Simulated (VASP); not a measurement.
# RbP2Rh2 (I4/mmm) in VASP: single point with r2SCAN

Aim: the single point of RbP2Rh2 with r2SCAN.

Program: VASP 6.6.1. These are calculated values, not measurements. Logs are shortened: lines on timing, memory, paths and dates and some standing lists are left out, and cuts for length are marked.

## (1) The cell of the first run

It takes space group I4/mmm (No. 139, tetragonal). The conventional cell has a = 3.871 Å, b = 3.871 Å, c = 13.220 Å, α = 90.00°, β = 90.00°, γ = 90.00°. Within 4.6 Å of Rb (site symmetry 4/mmm) lie 10 P at 3.41 to 4.57 Å and 8 Rh at 3.83 Å and 4 Rb at 3.87 Å. P (site symmetry 4mm) has 4 Rh at 2.31 Å within 3.1 Å. Within 3.1 Å of Rh (site symmetry -4m2) lie 4 P at 2.31 Å and 4 Rh at 2.74 Å.

## (2) Single point, r2SCAN (19.81 Å³/atom)

POSCAR

```
RbP2Rh2
1.0
   -1.9354983866      1.9354983866      6.6099420446
    1.9354983866     -1.9354983866      6.6099420446
    1.9354983866      1.9354983866     -6.6099420446
Rb P Rh
1 2 2
Direct
    0.0000000000      0.0000000000      0.0000000000
    0.3458521258      0.3458521258      0.0000000000
    0.6541478742      0.6541478742      0.0000000000
    0.7500000000      0.2500000000      0.5000000000
    0.2500000000      0.7500000000      0.5000000000
```

INCAR.step1

```
SYSTEM = RbP2Rh2
  ALGO = Normal
  EDIFF = 1E-4
  ENCUT = 520
  GGA = PE
  ISMEAR = 0
  LASPH = .True.
  LCHARG = .False.
  LREAL = .False.
  LWAVE = .True.
  NBANDS = 32
  NELM = 100
  PREC = Accurate
  SIGMA = 0.1
```

INCAR.step2

```
SYSTEM = RbP2Rh2
  ALGO = Normal
  EDIFF = 1E-6
  ENCUT = 520
  ISIF = 2
  ISMEAR = 0
  ISTART = 1
  LASPH = .True.
  LCHARG = .True.
  LELF = .True.
  LMIXTAU = .True.
  LREAL = .False.
  LVHAR = .True.
  LWAVE = .False.
  METAGGA = R2SCAN
  NBANDS = 32
  NELM = 100
  PREC = Accurate
  SIGMA = 0.1
```

KPOINTS

```
k-points
0
Gamma
  12 12 12
  0 0 0
```

Potentials or basis: VASP PAW PBE potentials, release 64 (Rb_sv, P, Rh_pv).

Launch:

```console
$ cat potpaw_PBE.64/Rb_sv/POTCAR potpaw_PBE.64/P/POTCAR potpaw_PBE.64/Rh_pv/POTCAR > POTCAR
$ cp INCAR.step1 INCAR
$ mpirun -np 1 vasp_std > vasp.out
$ cp INCAR.step2 INCAR
$ mpirun -np 1 vasp_std > vasp.out
```

OUTCAR:

```text
SYSTEM = RbP2Rh2
   EDIFF = 1E-6
   ENCUT = 520
   ISIF = 2
   ISMEAR = 0
   ISTART = 1
   LASPH = .True.
   LREAL = .False.
   METAGGA = R2SCAN
   NELM = 100
   PREC = Accurate

 ion  position               nearest neighbor table
   1  0.000  0.000  0.000-   3 3.41   3 3.41   3 3.41   2 3.41   2 3.41   2 3.41   3 3.41   2 3.41
                             5 3.83   4 3.83   5 3.83   4 3.83   4 3.83   4 3.83   5 3.83   5 3.83
   2  0.346  0.346  0.000-   4 2.31   5 2.31   5 2.31   4 2.31   1 3.41   1 3.41   1 3.41   1 3.41

   3  0.654  0.654  0.000-   5 2.31   4 2.31   4 2.31   5 2.31   1 3.41   1 3.41   1 3.41   1 3.41

   4  0.750  0.250  0.500-   2 2.31   3 2.31   2 2.31   3 2.31   5 2.74   5 2.74   5 2.74   5 2.74
                             1 3.83   1 3.83   1 3.83   1 3.83
   5  0.250  0.750  0.500-   2 2.31   3 2.31   2 2.31   3 2.31   4 2.74   4 2.74   4 2.74   4 2.74
                             1 3.83   1 3.83   1 3.83   1 3.83

  LATTYP: Found a body centered tetragonal cell.
 ALAT       =     3.8709967732
 C/A-ratio  =     3.4151111106

  Lattice vectors:

 A1 = (  -1.9354983866,   1.9354983866,   6.6099420446)
 A2 = (   1.9354983866,  -1.9354983866,   6.6099420446)
 A3 = (   1.9354983866,   1.9354983866,  -6.6099420446)

Analysis of symmetry for initial positions (statically):
=====================================================================
 Subroutine PRICEL returns:
 Original cell was already a primitive cell.

 Routine SETGRP: Setting up the symmetry group for a
 body centered tetragonal supercell.

 Subroutine GETGRP returns: Found 16 space group operations
 (whereof 16 operations were pure point group operations)
 out of a pool of 16 trial point group operations.

The static configuration has the point symmetry D_4h.

Analysis of symmetry for dynamics (positions and initial velocities):
=====================================================================
 Subroutine PRICEL returns:
 Original cell was already a primitive cell.

 Routine SETGRP: Setting up the symmetry group for a
 body centered tetragonal supercell.

 Subroutine GETGRP returns: Found 16 space group operations
 (whereof 16 operations were pure point group operations)
 out of a pool of 16 trial point group operations.

The dynamic configuration has the point symmetry D_4h.

 Subroutine INISYM returns: Found 16 space group operations
 (whereof 16 operations are pure point group operations),
 and found     1 'primitive' translations

----------------------------------------------------------------------------------------

                                     Primitive cell

  volume of cell :      99.0474

  direct lattice vectors                    reciprocal lattice vectors
    -1.935498387  1.935498387  6.609942045     0.000000000  0.258331396  0.075643628
     1.935498387 -1.935498387  6.609942045     0.258331396  0.000000000  0.075643628
     1.935498387  1.935498387 -6.609942045     0.258331396  0.258331396  0.000000000

  length of vectors
     7.154274376  7.154274376  7.154274376     0.269178507  0.269178507  0.365335764

  position of ions in fractional coordinates (direct lattice)
     0.000000000  0.000000000  0.000000000
     0.345852126  0.345852126  0.000000000
     0.654147874  0.654147874  0.000000000
     0.750000000  0.250000000  0.500000000
     0.250000000  0.750000000  0.500000000

  ion indices of the primitive-cell ions
   primitive index   ion index
                 1           1
                 2           2
                 3           3
                 4           4
                 5           5

----------------------------------------------------------------------------------------

 KPOINTS: k-points

Automatic generation of k-mesh.
 Grid dimensions read from file:
 generate k-points for:   12   12   12

 Generating k-lattice:

  Cartesian coordinates                     Fractional coordinates (reciprocal lattice)
     0.000000000  0.021527616  0.006303636     0.083333333  0.000000000 -0.000000000
     0.021527616  0.000000000  0.006303636     0.000000000  0.083333333 -0.000000000
     0.021527616  0.021527616  0.000000000     0.000000000  0.000000000  0.083333333

  Length of vectors
     0.022431542  0.022431542  0.030444647

  Shift w.r.t. Gamma in fractional coordinates (k-lattice)
     0.000000000  0.000000000  0.000000000

 Subroutine IBZKPT returns following result:
 ===========================================

 Found    163 irreducible k-points:

 Following reciprocal coordinates:
            Coordinates               Weight
  0.000000  0.000000  0.000000      1.000000
  0.083333 -0.000000  0.000000      8.000000
  0.166667 -0.000000  0.000000      8.000000
  0.250000 -0.000000  0.000000      8.000000
  0.333333  0.000000 -0.000000      8.000000
  0.416667 -0.000000  0.000000      8.000000
[... 16 lines left out ...]
  0.500000  0.166667  0.000000     16.000000
 -0.416667  0.166667 -0.000000     16.000000
 [... further k-points ...]
   k-points           NKPTS =    163   k-points in BZ     NKDIM =    163   number of bands    NBANDS=     32
   number of dos      NEDOS =    301   number of ions     NIONS =      5
   total plane-waves  NPLWV = 157464
   dimension x,y,z NGX =    54 NGY =   54 NGZ =   54
   dimension x,y,z NGXF=   108 NGYF=  108 NGZF=  108
   ions per type =               1   2   2
   NGX,Y,Z   is equivalent  to a cutoff of  12.55, 12.55, 12.55 a.u.
   NGXF,Y,Z  is equivalent  to a cutoff of  25.10, 25.10, 25.10 a.u.
 SYSTEM =  RbP2Rh2
   PREC   = accura    normal or accurate (medium, high low for compatibility)
   ISTART =      1    job   : 0-new  1-cont  2-samecut
   ICHARG =      0    charge: 1-file 2-atom 10-const
   ISPIN  =      1    spin polarized calculation?
   LNONCOLLINEAR =      F non collinear calculations
   LSORBIT =      F    spin-orbit coupling
   LASPH  =      T    aspherical Exc in radial PAW
   ENCUT  =  520.0 eV  38.22 Ry    6.18 a.u.  13.30 13.30 13.30*2*pi/ulx,y,z
   NELM   =    100;   NELMIN=  2; NELMDL=  0     # of ELM steps
   EDIFF  = 0.1E-05   stopping-criterion for ELM
   LREAL  =      F    real-space projection
   EDIFFG = 0.1E-04   stopping-criterion for IOM
   NSW    =      0    number of steps for IOM
   IBRION =     -1    ionic relax: 0-MD 1-quasi-New 2-CG
   NFREE  =      0    steps in history (QN), initial steepest desc. (CG)
   ISIF   =      2    stress and relaxation
   ISYM   =      2    0-nonsym 1-usesym 2-fastsym
   POTIM  = 0.5000    time-step for ionic-motion
   TEBEG  =    0.0;   TEEND  =   0.0 temperature during run
   PSTRESS=    0.0 pullay stress
   NELECT =      49.0000    total number of electrons
   NUPDOWN=      -1.0000    fix difference up-down
   EMIN   =  10.00;   EMAX   =-10.00  energy-range for DOS
   EFERMI =   0.00;   METHOD = LEGACY
   ISMEAR =     0;   SIGMA  =   0.10  broadening in eV -4-tet -1-fermi 0-gaus
   EFERMI_NEDOS =   21; number of points for ismear=-14 and -15
   IALGO  =     38    algorithm
   IMIX   =      4    mixing-type and parameters
     AMIX     =   0.40;   BMIX     =  1.00
     AMIX_MAG =   1.60;   BMIX_MAG =  1.00
  volume/ion in A,a.u.               =      19.81       133.68
  Fermi-wavevector in a.u.,A,eV,Ry     =   1.294769  2.446759 22.809186  1.676428
  Thomas-Fermi vector in A             =   2.426331
   LORBIT       =      0    0 simple, 1 ext, 2 COOP (PROOUT), +10 PAW based schemes
   METAGGA = R2SCAN    functional components
   LHFCALC =     F    Hartree Fock is set to
   AEXX    =    0.0000 exact exchange contribution
   IVDW    =     0    specifies the selected vdW correction
   LEPSILON=     F    determine dielectric tensor
   LRPA    =     F    only Hartree local field effects (RPA)
 non-spin polarized calculation
 Gauss-broadening in eV      SIGMA  =   0.10
  energy-cutoff  :      520.00
  volume of cell :       99.05
 maximum number of plane-waves:      2688
 NGX is ok and might be reduce to    54
   NGX = 27   NGY = 27   NGZ = 27

 number of electron      49.0000005 magnetization

 Free energy of the ion-electron system (eV)
  ---------------------------------------------------
  ext. energy  EPLUGINS =         0.00000000
  ---------------------------------------------------
  free energy    TOTEN  =       -84.33039662 eV

  energy without entropy =      -84.32388406  energy(sigma->0) =      -84.32714034

 E-fermi :   6.7647     XC(G=0): -11.1204

 val. band max:        6.7489947932   @ k =  -0.4167   0.5000   0.1667
 cond. band min:       6.7763588550   @ k =   0.2500   0.2500   0.0833
 fundamental gap:      0.0273640619
 Fermi energy:         6.7646931302

 k-point     1 :       0.0000    0.0000    0.0000
  band No.  band energies     occupation
      1     -42.4200      2.00000
      2     -42.4200      2.00000
      3     -42.0893      2.00000
      4     -42.0893      2.00000
      5     -42.0475      2.00000
      6     -41.9635      2.00000
[... 24 lines left out ...]
     31      12.1728      0.00000
     32      12.8612      0.00000

 k-point     2 :       0.0833   -0.0000    0.0000
  band No.  band energies     occupation
      1     -42.4151      2.00000
      2     -42.4145      2.00000
      3     -42.0956      2.00000
      4     -42.0950      2.00000
      5     -42.0460      2.00000
      6     -41.9649      2.00000
[... 24 lines left out ...]
     31      12.2263      0.00000
     32      12.7994      0.00000
[... 733 lines left out ...]
     31      12.7877      0.00000
     32      12.9536      0.00000

 k-point    24 :      -0.4167    0.1667   -0.0000
  band No.  band energies     occupation
      1     -42.3979      2.00000
      2     -42.3246      2.00000
      3     -42.1977      2.00000
      4     -42.1229      2.00000
      5     -42.0139      2.00000
      6     -41.9950      2.00000
[... 24 lines left out ...]
     31      12.6317      0.00000
     32      12.9240      0.00000

 [... further k-points ...]

------------------------ aborting loop because EDIFF is reached ----------------------------------------

  FORCE on cell =-STRESS in cart. coord.  units (eV):
  Direction    XX          YY          ZZ          XY          YZ          ZX
  --------------------------------------------------------------------------------------
  -------------------------------------------------------------------------------------
  Total        2.3870013      2.3870013      2.3336110      0.0000000      0.0000000      0.0000000
  in kB       38.6117929     38.6117929     37.7481596      0.0000000      0.0000000      0.0000000
  external PRESSURE =      38.3239151 kB  Pullay stress =       0.0000000 kB

 VOLUME and BASIS-vectors are now :
 -----------------------------------------------------------------------------
  energy-cutoff  :      520.00
  volume of cell :       99.05
      direct lattice vectors                 reciprocal lattice vectors
    -1.935498387  1.935498387  6.609942045     0.000000000  0.258331396  0.075643628
     1.935498387 -1.935498387  6.609942045     0.258331396  0.000000000  0.075643628
     1.935498387  1.935498387 -6.609942045     0.258331396  0.258331396  0.000000000

 POSITION                                       TOTAL-FORCE (eV/Angst)
 -----------------------------------------------------------------------------------
      0.00000      0.00000      0.00000         0.000000      0.000000      0.000000
      0.00000      0.00000      4.57213        -0.000000     -0.000000     -0.018731
      0.00000      0.00000      8.64776        -0.000000     -0.000000      0.018731
      0.00000      1.93550      3.30497         0.000000      0.000000      0.000000
      1.93550      0.00000      3.30497         0.000000      0.000000      0.000000
 -----------------------------------------------------------------------------------
    total drift:                               -0.000000      0.000000     -0.000000

  FREE ENERGIE OF THE ION-ELECTRON SYSTEM (eV)
  ---------------------------------------------------
  free  energy   TOTEN  =       -84.3303966227 eV

  energy  without entropy=      -84.3238840561  energy(sigma->0) =      -84.32714034
```

Wall time 42 min (1 thread of Intel Xeon 6975P-C (Granite Rapids), shared host); peak memory 0.75 GiB.

What came out:

```
Free energy            : -84.3304 eV
Pressure               : 3.8 GPa
Largest force          : 0.019 eV/Å
Band gap on the k mesh : zero (an odd number of electrons rules out a gap without spin polarisation)
```

Forces on the atoms (eV/Å):
```
Rb   0.000  0.000  0.000
P    0.000  0.000 -0.019
P    0.000  0.000  0.019
Rh   0.000  0.000  0.000
Rh   0.000  0.000  0.000
```

Caveat: the cell stands under pressure; the PAW data sets were made with another functional, which shifts forces and pressure a little.

The gap in the log of VASP goes by the Fermi energy; the results here count the filled bands.